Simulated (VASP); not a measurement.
ZrSeS, 6 atoms in the cell. The typed cell holds 6 atoms: a = 3.750 Å, b = 3.750 Å, c = 12.470 Å, α = 90.00°, β = 90.00°, γ = 120.00°. The cell comes from a database or a generator and needn't be the stable form of this composition. The cell isn't the ideal one: a zone-boundary wave of random shape, sigma 0.1 Å.

```yaml
Program: VASP 6.6.1
Task: single point
Functional: PBE
Potentials_or_basis: VASP PAW PBE potentials, release 64 (Zr_sv, Se, S)
Cutoff: 520 eV
k_mesh: 8 × 8 × 3
Occupations: fermi-dirac, width 0.05 eV
Spin: no spin polarisation
Further_INCAR_settings: ALGO = Normal; EDIFF = 1e-07; NBANDS = 33
```

Potentials or basis: VASP PAW PBE potentials, release 64 (Zr_sv, Se, S).

The run is started by

```console
$ cat potpaw_PBE.64/Zr_sv/POTCAR potpaw_PBE.64/Se/POTCAR potpaw_PBE.64/S/POTCAR > POTCAR
$ mpirun -np 1 vasp_std > vasp.out
```

Hardware: 1 thread of Intel(R) Xeon(R) 6975P-C (Granite Rapids), with other jobs on the host.

How long does it take, and how much memory?

Run time: 5.7 min on 1 thread of Intel(R) Xeon(R) 6975P-C (Granite Rapids), on a shared host, peak memory 0.56 GiB. Counts: scf iterations 16, k points 98.
